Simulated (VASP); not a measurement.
# AgPd in VASP: notebook, part 3 of 3

VASP 6.6.1. The steps go on from the part before.

## Step 4: Single point, PBEsol (the (0 0 1) slab of AgPd, cut from the database cell, not relaxed)

File INCAR:

```
SYSTEM = AgPd
PREC = Accurate
ENCUT = 500
EDIFF = 1E-7
ISMEAR = 0
SIGMA = 0.05
LREAL = .False.
LASPH = .True.
NELM = 80
ALGO = Normal
ISIF = 2
LWAVE = .False.
LCHARG = .True.
GGA = PS
LELF = .True.
LVHAR = .True.
LVACPOTAV = .True.
NBANDS = 40
```

File KPOINTS:

```
Automatic mesh
0
Gamma
  11 11 1
  0 0 0
```

File POSCAR:

```
AgPd
1.0
    2.8238856325      0.0000000000      0.0000000000
   -1.4119428162      2.4455566951      0.0000000000
    0.0000000000      0.0000000000     26.5858883368
Pd Ag
3 3
Direct
    0.3333333333      0.6666666667      0.2821045475
    0.0000000000      0.0000000000      0.4564209095
    0.6666666667      0.3333333334      0.6307372715
    0.6666666667      0.3333333333      0.3692627285
    0.3333333334      0.6666666667      0.5435790905
    0.0000000000      0.0000000000      0.7178954525
```

Potentials or basis: VASP PAW PBE potentials, release 64 (Pd, Ag).

Command:

```
> cat potpaw_PBE.64/Pd/POTCAR potpaw_PBE.64/Ag/POTCAR > POTCAR
> mpirun -np 1 vasp_std > vasp.out
```

OUTCAR:

```text
SYSTEM = AgPd
   PREC = Accurate
   ENCUT = 500
   EDIFF = 1E-7
   ISMEAR = 0
   LREAL = .False.
   LASPH = .True.
   NELM = 80
   ISIF = 2
   GGA = PS

 ion  position               nearest neighbor table
   1  0.333  0.667  0.282-   4 2.83   4 2.83   4 2.83
   2  0.000  0.000  0.456-   4 2.83   5 2.83   5 2.83   4 2.83   5 2.83   4 2.83
   3  0.667  0.333  0.631-   5 2.83   6 2.83   6 2.83   5 2.83   5 2.83   6 2.83
   4  0.667  0.333  0.369-   2 2.83   1 2.83   1 2.83   2 2.83   2 2.83   1 2.83
   5  0.333  0.667  0.544-   3 2.83   2 2.83   2 2.83   3 2.83   2 2.83   3 2.83
   6  0.000  0.000  0.718-   3 2.83   3 2.83   3 2.83

  LATTYP: Found a hexagonal cell.
 ALAT       =     2.8238856325
 C/A-ratio  =     9.4146476864

  Lattice vectors:

 A1 = (   2.8238856325,   0.0000000000,   0.0000000000)
 A2 = (  -1.4119428162,   2.4455566951,   0.0000000000)
 A3 = (   0.0000000000,   0.0000000000,  26.5858883368)

Analysis of symmetry for initial positions (statically):
=====================================================================
 Subroutine PRICEL returns:
 Original cell was already a primitive cell.

 Routine SETGRP: Setting up the symmetry group for a
 hexagonal supercell.

 Subroutine GETGRP returns: Found  6 space group operations
 (whereof  6 operations were pure point group operations)
 out of a pool of 24 trial point group operations.

The static configuration has the point symmetry C_3v.

Analysis of symmetry for dynamics (positions and initial velocities):
=====================================================================
 Subroutine PRICEL returns:
 Original cell was already a primitive cell.

 Routine SETGRP: Setting up the symmetry group for a
 hexagonal supercell.

 Subroutine GETGRP returns: Found  6 space group operations
 (whereof  6 operations were pure point group operations)
 out of a pool of 24 trial point group operations.

The dynamic configuration has the point symmetry C_3v.

 Subroutine INISYM returns: Found  6 space group operations
 (whereof  6 operations are pure point group operations),
 and found     1 'primitive' translations

----------------------------------------------------------------------------------------

                                     Primitive cell

  volume of cell :     183.6014

  direct lattice vectors                    reciprocal lattice vectors
     2.823885633  0.000000000  0.000000000     0.354121990  0.204452426  0.000000000
    -1.411942816  2.445556695  0.000000000     0.000000000  0.408904853  0.000000000
     0.000000000  0.000000000 26.585888337     0.000000000  0.000000000  0.037613940

  length of vectors
     2.823885633  2.823885632 26.585888337     0.408904853  0.408904853  0.037613940

  position of ions in fractional coordinates (direct lattice)
     0.333333333  0.666666667  0.282104547
     0.000000000  0.000000000  0.456420909
     0.666666667  0.333333333  0.630737272
     0.666666667  0.333333333  0.369262728
     0.333333333  0.666666667  0.543579091
     0.000000000  0.000000000  0.717895453

  ion indices of the primitive-cell ions
   primitive index   ion index
                 1           1
[... 30 lines left out ...]
 Found     16 irreducible k-points:

 Following reciprocal coordinates:
            Coordinates               Weight
  0.000000  0.000000  0.000000      1.000000
  0.090909 -0.000000  0.000000      6.000000
  0.181818 -0.000000  0.000000      6.000000
  0.272727 -0.000000  0.000000      6.000000
  0.363636  0.000000  0.000000      6.000000
  0.454545  0.000000  0.000000      6.000000
[... 8 lines left out ...]
  0.272727  0.272727  0.000000      6.000000
  0.363636  0.272727  0.000000      6.000000
   k-points           NKPTS =     16   k-points in BZ     NKDIM =     16   number of bands    NBANDS=     40
   number of dos      NEDOS =    301   number of ions     NIONS =      6
   total plane-waves  NPLWV = 112896
   dimension x,y,z NGX =    24 NGY =   24 NGZ =  196
   dimension x,y,z NGXF=    48 NGYF=   48 NGZF=  392
   ions per type =               3   3
   NGX,Y,Z   is equivalent  to a cutoff of  14.13, 14.13, 12.26 a.u.
   NGXF,Y,Z  is equivalent  to a cutoff of  28.26, 28.26, 24.51 a.u.
 SYSTEM =  AgPd
   PREC   = accura    normal or accurate (medium, high low for compatibility)
   ISTART =      0    job   : 0-new  1-cont  2-samecut
   ICHARG =      2    charge: 1-file 2-atom 10-const
   ISPIN  =      1    spin polarized calculation?
   LNONCOLLINEAR =      F non collinear calculations
   LSORBIT =      F    spin-orbit coupling
   LASPH  =      T    aspherical Exc in radial PAW
   ENCUT  =  500.0 eV  36.75 Ry    6.06 a.u.   5.15  5.15 48.47*2*pi/ulx,y,z
   NELM   =     80;   NELMIN=  2; NELMDL= -5     # of ELM steps
   EDIFF  = 0.1E-06   stopping-criterion for ELM
   LREAL  =      F    real-space projection
   EDIFFG = 0.1E-05   stopping-criterion for IOM
   NSW    =      0    number of steps for IOM
   IBRION =     -1    ionic relax: 0-MD 1-quasi-New 2-CG
   NFREE  =      0    steps in history (QN), initial steepest desc. (CG)
   ISIF   =      2    stress and relaxation
   ISYM   =      2    0-nonsym 1-usesym 2-fastsym
   POTIM  = 0.5000    time-step for ionic-motion
   TEBEG  =    0.0;   TEEND  =   0.0 temperature during run
   PSTRESS=    0.0 pullay stress
   NELECT =      63.0000    total number of electrons
   NUPDOWN=      -1.0000    fix difference up-down
   EMIN   =  10.00;   EMAX   =-10.00  energy-range for DOS
   EFERMI =   0.00;   METHOD = LEGACY
   ISMEAR =     0;   SIGMA  =   0.05  broadening in eV -4-tet -1-fermi 0-gaus
   EFERMI_NEDOS =   21; number of points for ismear=-14 and -15
   IALGO  =     38    algorithm
   IMIX   =      4    mixing-type and parameters
     AMIX     =   0.40;   BMIX     =  1.00
     AMIX_MAG =   1.60;   BMIX_MAG =  1.00
  volume/ion in A,a.u.               =      30.60       206.50
  Fermi-wavevector in a.u.,A,eV,Ry     =   1.146119  2.165851 17.872457  1.313589
  Thomas-Fermi vector in A             =   2.282805
   LORBIT       =      0    0 simple, 1 ext, 2 COOP (PROOUT), +10 PAW based schemes
   GGA     = PS    functional components
   LHFCALC =     F    Hartree Fock is set to
   AEXX    =    0.0000 exact exchange contribution
   IVDW    =     0    specifies the selected vdW correction
   LEPSILON=     F    determine dielectric tensor
   LRPA    =     F    only Hartree local field effects (RPA)
 non-spin polarized calculation
 Gauss-broadening in eV      SIGMA  =   0.05
  energy-cutoff  :      500.00
  volume of cell :      183.60
 maximum number of plane-waves:      4695
 NGX is ok and might be reduce to    24
   NGX = 11   NGY = 11   NGZ = 97

 number of electron      63.0000005 magnetization

 Free energy of the ion-electron system (eV)
  ---------------------------------------------------
  ext. energy  EPLUGINS =         0.00000000
  ---------------------------------------------------
  free energy    TOTEN  =       -26.91682715 eV

  energy without entropy =      -26.91108570  energy(sigma->0) =      -26.91395643

 E-fermi :   1.9123     XC(G=0):  -7.3151

 val. band max:        1.8836748256   @ k =   0.4545   0.0909   0.0000
 cond. band min:       1.9553350628   @ k =   0.2727   0.0909   0.0000
 fundamental gap:      0.0716602373
 Fermi energy:         1.9123327548

 k-point     1 :       0.0000    0.0000    0.0000
  band No.  band energies     occupation
      1      -4.9976      2.00000
      2      -4.5044      2.00000
      3      -4.1135      2.00000
      4      -3.5688      2.00000
      5      -3.3960      2.00000
      6      -2.9614      2.00000
[... 677 lines left out ...]
     39       9.0660      0.00000
     40       9.1282      0.00000

------------------------ aborting loop because EDIFF is reached ----------------------------------------

  FORCE on cell =-STRESS in cart. coord.  units (eV):
  Direction    XX          YY          ZZ          XY          YZ          ZX
  --------------------------------------------------------------------------------------
  -------------------------------------------------------------------------------------
  Total       -4.6767212     -4.6767212     -2.7371452     -0.0000000      0.0000000     -0.0000000
  in kB      -40.8108885    -40.8108885    -23.8853939     -0.0000000      0.0000000     -0.0000000
  external PRESSURE =     -35.1690569 kB  Pullay stress =       0.0000000 kB

 VOLUME and BASIS-vectors are now :
 -----------------------------------------------------------------------------
  energy-cutoff  :      500.00
  volume of cell :      183.60
      direct lattice vectors                 reciprocal lattice vectors
     2.823885633  0.000000000  0.000000000     0.354121990  0.204452426  0.000000000
    -1.411942816  2.445556695  0.000000000     0.000000000  0.408904853  0.000000000
     0.000000000  0.000000000 26.585888337     0.000000000  0.000000000  0.037613940

 POSITION                                       TOTAL-FORCE (eV/Angst)
 -----------------------------------------------------------------------------------
     -0.00000      1.63037      7.50000         0.000000      0.000000      0.284044
      0.00000      0.00000     12.13436         0.000000     -0.000000      0.048598
      1.41194      0.81519     16.76871         0.000000     -0.000000      0.063359
      1.41194      0.81519      9.81718        -0.000000     -0.000000     -0.088602
      0.00000      1.63037     14.45153         0.000000      0.000000     -0.053832
      0.00000      0.00000     19.08589         0.000000     -0.000000     -0.253567
 -----------------------------------------------------------------------------------
    total drift:                               -0.000000     -0.000000      0.000181

  FREE ENERGIE OF THE ION-ELECTRON SYSTEM (eV)
  ---------------------------------------------------
  free  energy   TOTEN  =       -26.9168271536 eV

  energy  without entropy=      -26.9110856970  energy(sigma->0) =      -26.91395643
```

It took 2.1 min on 1 thread of Intel Xeon 6975P-C (Granite Rapids), shared host; peak memory 0.36 GiB.

What came out:

| Property | Result |
| --- | --- |
| Free energy | -26.9168 eV |
| Largest force | 0.284 eV/Å |
| Band gap on the k mesh | none (metal or under the smearing width) |

Forces in eV/Å, atoms in the order of the input:
```
Pd   0.000  0.000  0.284
Pd   0.000  0.000  0.049
Pd   0.000  0.000  0.063
Ag   0.000  0.000 -0.089
Ag   0.000  0.000 -0.054
Ag   0.000  0.000 -0.254
```

Caveat: the PAW data sets were made with another functional, which shifts forces and pressure a little.

## Step 5: Summary

| task | level | cell | cutoff (eV) | dipole correction | atoms held fixed (from 0) | gap on the mesh (eV) |
| --- | --- | --- | --- | --- | --- | --- |
| relaxation of the atoms | RPBE | atoms relaxed from: the (0 0 1) slab of AgPd, cut from the database cell, not relaxed | 520 | yes | [0, 3, 1] | none |
| relaxation of the atoms | PBE+D3 | atoms relaxed from: the (0 0 1) slab of AgPd, cut from the database cell, not relaxed | 520 | yes | [0, 3, 1] | none |
| single point | PBEsol | the (0 0 1) slab of AgPd, cut from the database cell, not relaxed | 500 | - | - | none |

Alike in all rows: potentials or basis VASP PAW PBE potentials, release 64 (Pd, Ag); no spin polarisation; k mesh 11 × 11 × 1; smearing gaussian 0.05 eV.

Caveats: the PAW data sets were made with another functional, which shifts forces and pressure a little (some runs).

Total energies depend on the potentials used, so only differences within one code and one set of settings carry meaning.
